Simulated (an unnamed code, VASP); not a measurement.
**AlH3: VASP beside the unnamed code**

One calculation is typed for both programs; each brings its own data sets. How far apart do they land? The cell is taken from a series of runs on this material, whose earlier steps may have relaxed, scaled, displaced or heated it; both programs get it as it stands.

Main program and level: unnamed code; plane waves, with VASP 6.6.1 beside it; PBE0.

### Step 1. The starting structure

The structure is cubic, space group Fd-3m (No. 227). Conventional cell: a = 8.979 Å, b = 8.979 Å, c = 8.979 Å, α = 90.00°, β = 90.00°, γ = 90.00°. Al has 6 H at 1.71 Å nearest. H has 2 Al at 1.71 Å nearest. Farther neighbours are not listed.

Structure file:

```cif
data_structure
_symmetry_space_group_name_H-M 'P 1'
_symmetry_Int_Tables_number 1
_cell_length_a 6.3489
_cell_length_b 6.3489
_cell_length_c 6.3489
_cell_angle_alpha 60.000
_cell_angle_beta 60.000
_cell_angle_gamma 60.000
_cell_volume 180.96
loop_
_atom_site_label
_atom_site_type_symbol
_atom_site_fract_x
_atom_site_fract_y
_atom_site_fract_z
_atom_site_occupancy
Al1 Al 0.62500 0.12500 0.12500 1
Al2 Al 0.12500 0.62500 0.12500 1
Al3 Al 0.12500 0.12500 0.62500 1
Al4 Al 0.12500 0.12500 0.12500 1
H5 H 0.80509 0.80509 0.19491 1
H6 H 0.19491 0.19491 0.80509 1
H7 H 0.80509 0.19491 0.80509 1
H8 H 0.19491 0.80509 0.19491 1
H9 H 0.19491 0.80509 0.80509 1
H10 H 0.80509 0.19491 0.19491 1
H11 H 0.44491 0.44491 0.05509 1
H12 H 0.05509 0.05509 0.44491 1
H13 H 0.44491 0.05509 0.44491 1
H14 H 0.05509 0.44491 0.05509 1
H15 H 0.05509 0.44491 0.44491 1
H16 H 0.44491 0.05509 0.05509 1
```

### Step 2. VASP: G0W0 gap, PBE0

Quasiparticle shifts depend on high empty states and on the cores, so they are the hardest test of two PAW sets.

Lines of VASP's logs that name or quote its potential files are left out.

The run reads the wave functions of an earlier VASP run, which isn't shown here.

File INCAR:

```
SYSTEM = AlH3
PREC = Accurate
ENCUT = 320
ISMEAR = 0
SIGMA = 0.01
LREAL = .FALSE.
LHFCALC = .TRUE.
AEXX = 0.25
GGA = PE
LASPH = .TRUE.
NBANDS = 398
PRECFOCK = Fast
ALGO = EVGW0
NELMGW = 1
ENCUTGW = 96
NOMEGA = 64
NBANDSGW = 20
LWAVE = .FALSE.
LCHARG = .FALSE.
```

File POSCAR:

```
AlH3
1.0
    0.0000000000      4.4893505500      4.4893505500
    4.4893505500      0.0000000000      4.4893505500
    4.4893505500      4.4893505500      0.0000000000
Al H
4 12
Direct
    0.6250000000      0.1250000000      0.1250000000
    0.1250000000      0.6250000000      0.1250000000
    0.1250000000      0.1250000000      0.6250000000
    0.1250000000      0.1250000000      0.1250000000
    0.8050904100      0.8050904100      0.1949095900
    0.1949095900      0.1949095900      0.8050904100
    0.8050904100      0.1949095900      0.8050904100
    0.1949095900      0.8050904100      0.1949095900
    0.1949095900      0.8050904100      0.8050904100
    0.8050904100      0.1949095900      0.1949095900
    0.4449095900      0.4449095900      0.0550904100
    0.0550904100      0.0550904100      0.4449095900
    0.4449095900      0.0550904100      0.4449095900
    0.0550904100      0.4449095900      0.0550904100
    0.0550904100      0.4449095900      0.4449095900
    0.4449095900      0.0550904100      0.0550904100
```

File KPOINTS:

```
Automatic mesh
0
Gamma
4 4 4
0 0 0
```

The projector-augmented-wave data sets are Al_GW and H_GW (PBE family, release 64).

On the command line:

```console
export OMP_NUM_THREADS=3
mpirun -np 1 vasp_std
```

Numbers of over 12 decimals in the logs are rounded to 6 here.

The program printed:

```text
[banner, memory and clock lines left out]
running    1 mpi-ranks, on    1 nodes
 distrk:  each k-point on    1 cores,    1 groups
 distr:  one band on    1 cores,    1 groups
 Offloading initialized ...    1 GPUs detected
 POSCAR found type information on POSCAR AlH
 POSCAR found :  2 types and      16 ions
|                                                                             |
|           W    W    AA    RRRRR   N    N  II  N    N   GGGG   !!!           |
|           W    W   A  A   R    R  NN   N  II  NN   N  G    G  !!!           |
|           W    W  A    A  R    R  N N  N  II  N N  N  G       !!!           |
|           W WW W  AAAAAA  RRRRR   N  N N  II  N  N N  G  GGG   !            |
|           WW  WW  A    A  R   R   N   NN  II  N   NN  G    G                |
|           W    W  A    A  R    R  N    N  II  N    N   GGGG   !!!           |
|                                                                             |
|     The default for ENCUTGWSOFT is different in this version of VASP.       |
|     please manually set ENCUTGWSOFT =96 in the INCAR file.                  |
|                                                                             |

 LDA part: xc-table for (Slater+PW92), standard interpolation
 found WAVECAR, reading the header
 POSCAR, INCAR and KPOINTS ok, starting setup
 FFT: planning ... GRIDC
 FFT: planning ... GRID_SOFT
 FFT: planning ... GRID
 reading WAVECAR
 the WAVECAR file was read successfully
 initial charge from wavefunction

 The Fermi energy was updated, please check that it is located mid-gap
 values below the HOMO (VB) or above the LUMO (CB) will cause erroneous energies
 E-fermi :   0.7139

 calculate exact exchange contribution
 the WAVEDER file was read successfully
energies w=
    0.000    0.000    0.457    0.000    0.913    0.000    1.367    0.000
    1.818    0.000    2.266    0.000    2.708    0.000    3.146    0.000
    3.578    0.000    4.005    0.000    4.425    0.000    4.840    0.000
    5.248    0.000    5.652    0.000    6.050    0.000    6.444    0.000
    6.834    0.000    7.220    0.000    7.603    0.000    7.984    0.000
    8.363    0.000    8.742    0.000    9.122    0.000    9.502    0.000
    9.884    0.000   10.270    0.000   10.659    0.000   11.054    0.000
   11.455    0.000   11.864    0.000   12.282    0.000   12.711    0.000
   13.152    0.000   13.608    0.000   14.080    0.000   14.570    0.000
   15.082    0.000   15.618    0.000   16.183    0.000   16.778    0.000
   17.410    0.000   18.084    0.000   18.805    0.000   19.581    0.000
   20.422    0.000   21.336    0.000   22.337    0.000   23.440    0.000
   24.665    0.000   26.035    0.000   27.581    0.000   29.340    0.000
   31.363    0.000   33.717    0.000   36.493    0.000   39.816    0.000
   43.868    0.000   48.916    0.000   55.375    0.000   63.926    0.000
   75.765    0.000   93.213    0.000  121.431    0.000  174.693    0.000
 responsefunction array rank=     396
 LDA part: xc-table for (Slater+PW92), standard interpolation

 allocating  64 responsefunctions rank=   396
 shmem allocating  64 responsefunctions rank=   396
 response function shared by NCSHMEM nodes    1
 Doing            64  frequencies on each core in blocks of            64
NQ=   1    0.0000    0.0000    0.0000,
|.........|.........|.........|.........|.........|.........|.........|.........
 performed        720000 updates of chi_q(r,r)
 total number of BLAS operations        862.98 Gflops
NQ=   2    0.2500    0.0000    0.0000,
|.........|.........|.........|.........|.........|.........|.........|.........
 performed       1886000 updates of chi_q(r,r)
 total number of BLAS operations       2209.96 Gflops
NQ=   3    0.5000    0.0000    0.0000,
|.........|.........|.........|.........|.........|.........|.........|.........
 performed       2924000 updates of chi_q(r,r)
 total number of BLAS operations       3486.79 Gflops
NQ=   4    0.2500    0.2500    0.0000,
|.........|.........|.........|.........|.........|.........|.........|.........
 performed       4090000 updates of chi_q(r,r)
 total number of BLAS operations       4798.56 Gflops
NQ=   5    0.5000    0.2500    0.0000,
|.........|.........|.........|.........|.........|.........|.........|.........
 performed       5606000 updates of chi_q(r,r)
 total number of BLAS operations       6643.54 Gflops
NQ=   6   -0.2500    0.2500    0.0000,
|.........|.........|.........|.........|.........|.........|.........|.........
 performed       6994000 updates of chi_q(r,r)
 total number of BLAS operations       8239.56 Gflops
NQ=   7    0.5000    0.5000    0.0000,
|.........|.........|.........|.........|.........|.........|.........|.........
 performed       7937000 updates of chi_q(r,r)
 total number of BLAS operations       9375.43 Gflops
NQ=   8   -0.2500    0.5000    0.2500,
|.........|.........|.........|.........|.........|.........|.........|.........
 performed       9071000 updates of chi_q(r,r)
 total number of BLAS operations      10798.28 Gflops
 resolving degeneracies of screened two electron integrals

 calculate QP shifts <psi_nk| G(iteration)W_0 |psi_nk>: iteration 1
 entering main loop
```

Parts of OUTCAR (step 2):

```text
ion  position               nearest neighbor table
   1  0.625  0.125  0.125-   5 1.71   7 1.71  10 1.71  11 1.71  13 1.71  16 1.71
   2  0.125  0.625  0.125-   5 1.71   8 1.71   9 1.71  11 1.71  14 1.71  15 1.71
   3  0.125  0.125  0.625-   6 1.71   7 1.71   9 1.71  12 1.71  13 1.71  15 1.71
   4  0.125  0.125  0.125-   6 1.71   8 1.71  10 1.71  12 1.71  14 1.71  16 1.71
   5  0.805  0.805  0.195-   1 1.71   2 1.71
   6  0.195  0.195  0.805-   3 1.71   4 1.71
   7  0.805  0.195  0.805-   1 1.71   3 1.71
   8  0.195  0.805  0.195-   2 1.71   4 1.71
   9  0.195  0.805  0.805-   2 1.71   3 1.71
  10  0.805  0.195  0.195-   1 1.71   4 1.71
  11  0.445  0.445  0.055-   1 1.71   2 1.71
  12  0.055  0.055  0.445-   3 1.71   4 1.71
  13  0.445  0.055  0.445-   1 1.71   3 1.71
  14  0.055  0.445  0.055-   2 1.71   4 1.71
  15  0.055  0.445  0.445-   2 1.71   3 1.71
  16  0.445  0.055  0.055-   1 1.71   4 1.71

  LATTYP: Found a face centered cubic cell.
 ALAT       =     8.9787011000

 Subroutine GETGRP returns: Found 48 space group operations
 (whereof 24 operations were pure point group operations)

The static configuration has the point symmetry T_d .
 The point group associated with its full space group is O_h .

 Found      8 irreducible k-points:

   k-points           NKPTS =      8   k-points in BZ     NKDIM =     64   number of bands    NBANDS=    398

   dimension x,y,z NGX =    40 NGY =   40 NGZ =   40
   dimension x,y,z NGXF=    80 NGYF=   80 NGZF=   80

   ENCUT  =  320.0 eV  23.52 Ry    4.85 a.u.   9.26  9.26  9.26*2*pi/ulx,y,z

   NELECT =      24.0000    total number of electrons

  energy-cutoff  :      320.00
  volume of cell :      180.96
      direct lattice vectors                 reciprocal lattice vectors
     0.000000000  4.489350550  4.489350550    -0.111374684  0.111374684  0.111374684
     4.489350550  0.000000000  4.489350550     0.111374684 -0.111374684  0.111374684
     4.489350550  4.489350550  0.000000000     0.111374684  0.111374684 -0.111374684

 k-points in reciprocal lattice and weights: Automatic mesh
   0.00000000  0.00000000  0.00000000       0.016
   0.25000000  0.00000000  0.00000000       0.125
   0.50000000  0.00000000  0.00000000       0.063
   0.25000000  0.25000000  0.00000000       0.094
   0.50000000  0.25000000  0.00000000       0.375
  -0.25000000  0.25000000  0.00000000       0.188
   0.50000000  0.50000000  0.00000000       0.047
  -0.25000000  0.50000000  0.25000000       0.094

 E-fermi :   0.7139

 QP shifts <psi_nk| G(iteration)W_0 |psi_nk>: iteration 1
 for sc-GW calculations column KS-energies equals QP-energies in previous step
 and V_xc(KS)=  KS-energies - (<T + V_ion + V_H > + <T+V_H+V_ion>^1  + <V_x>^1)
 k-point   1 :       0.0000    0.0000    0.0000
  band No.  KS-energies  QP-energies   sigma(KS)   V_xc(KS)     V^pw_x(r,r')   Z            occupation Imag(sigma)
    ...
      9      -5.6391      -6.3758     -13.5748     -12.6409     -15.8984       0.7888       2.0000       0.0577
     10      -5.6391      -6.3758     -13.5748     -12.6409     -15.8984       0.7888       2.0000       0.0577
     11      -1.7822      -2.4422     -14.2780     -13.4743     -15.7676       0.8212       2.0000       0.0367
     12      -1.7822      -2.4422     -14.2780     -13.4743     -15.7676       0.8212       2.0000       0.0367
     13       3.4255       3.5534      -5.5474      -5.6964      -2.6159       0.8582       0.0000      -0.0426
     14       4.9449       5.1773      -6.0929      -6.3668      -3.0001       0.8484       0.0000      -0.0461
     15       4.9449       5.1773      -6.0929      -6.3668      -3.0001       0.8484       0.0000      -0.0461
     16       4.9449       5.1773      -6.0929      -6.3668      -3.0001       0.8484       0.0000      -0.0461
    ...

 k-point   2 :       0.2500    0.0000    0.0000
  band No.  KS-energies  QP-energies   sigma(KS)   V_xc(KS)     V^pw_x(r,r')   Z            occupation Imag(sigma)
    ...
      9      -5.0895      -5.8010     -13.4889     -12.5938     -15.6169       0.7949       2.0000       0.0527
     10      -4.7144      -5.3896     -13.4366     -12.5943     -15.3740       0.8016       2.0000       0.0478
     11      -2.2758      -2.9423     -14.0439     -13.2289     -15.5903       0.8177       2.0000       0.0374
     12      -2.2758      -2.9423     -14.0439     -13.2289     -15.5903       0.8177       2.0000       0.0374
     13       4.0033       4.1699      -5.7714      -5.9666      -2.7584       0.8537       0.0000      -0.0439
     14       4.4984       4.7313      -6.3248      -6.5993      -3.3354       0.8483       0.0000      -0.0434
     15       5.3832       5.7582      -6.8909      -7.3382      -3.5880       0.8382       0.0000      -0.0490
     16       5.5313       5.8722      -6.8844      -7.2912      -3.6823       0.8382       0.0000      -0.0484
    ...

 k-point   3 :       0.5000    0.0000    0.0000
  band No.  KS-energies  QP-energies   sigma(KS)   V_xc(KS)     V^pw_x(r,r')   Z            occupation Imag(sigma)
    ...
      9      -4.1102      -4.8190     -13.6939     -12.8122     -15.6040       0.8039       2.0000       0.0454
     10      -3.6428      -4.3326     -13.7554     -12.9036     -15.4969       0.8097       2.0000       0.0411
     11      -3.1598      -3.8256     -13.6363     -12.8166     -15.2929       0.8123       2.0000       0.0401
     12      -3.1598      -3.8256     -13.6363     -12.8166     -15.2929       0.8123       2.0000       0.0401
     13       3.6219       4.0772      -7.2423      -7.7837      -4.1404       0.8410       0.0000      -0.0425
     14       4.4238       4.5230      -5.3440      -5.4597      -2.3791       0.8572       0.0000      -0.0440
     15       5.4400       6.0052      -8.5875      -9.2733      -5.2613       0.8242       0.0000      -0.0489
     16       5.4400       6.0052      -8.5875      -9.2733      -5.2613       0.8242       0.0000      -0.0489
    ...

 k-point   4 :       0.2500    0.2500    0.0000
  band No.  KS-energies  QP-energies   sigma(KS)   V_xc(KS)     V^pw_x(r,r')   Z            occupation Imag(sigma)
    ...
      9      -4.9211      -5.6117     -13.4641     -12.5992     -15.4847       0.7986       2.0000       0.0496
     10      -4.7763      -5.4624     -13.3892     -12.5317     -15.3794       0.8001       2.0000       0.0497
     11      -2.6675      -3.3453     -13.9457     -13.1143     -15.5707       0.8153       2.0000       0.0390
     12      -2.1090      -2.7783     -14.1176     -13.3012     -15.6373       0.8198       2.0000       0.0369
     13       4.2234       4.3946      -5.8422      -6.0430      -2.8084       0.8527       0.0000      -0.0444
     14       4.5817       5.0917      -7.9165      -8.5295      -4.7170       0.8318       0.0000      -0.0449
     15       4.5817       5.0917      -7.9165      -8.5295      -4.7170       0.8318       0.0000      -0.0449
     16       5.2655       5.4042      -5.7366      -5.8996      -2.7145       0.8510       0.0000      -0.0457
    ...

[... 4 further parts left out ...]
```

[end of part 1 of 2]

[Lines on the potential files, build, host, timing and source positions are cut from VASP's logs without a mark.]

[Logs are printed without paths, hosts, clocks, repeated set-up lines and the standing remarks that a program may print on its own settings, such as how far it seeks lower states.]

[Hosts, paths, dates, database ids (printed as entryN), source tags and the programs' standing remarks are cut or masked in the printed files.]

[VASP runs that did not converge can be left out without a line of their own.]
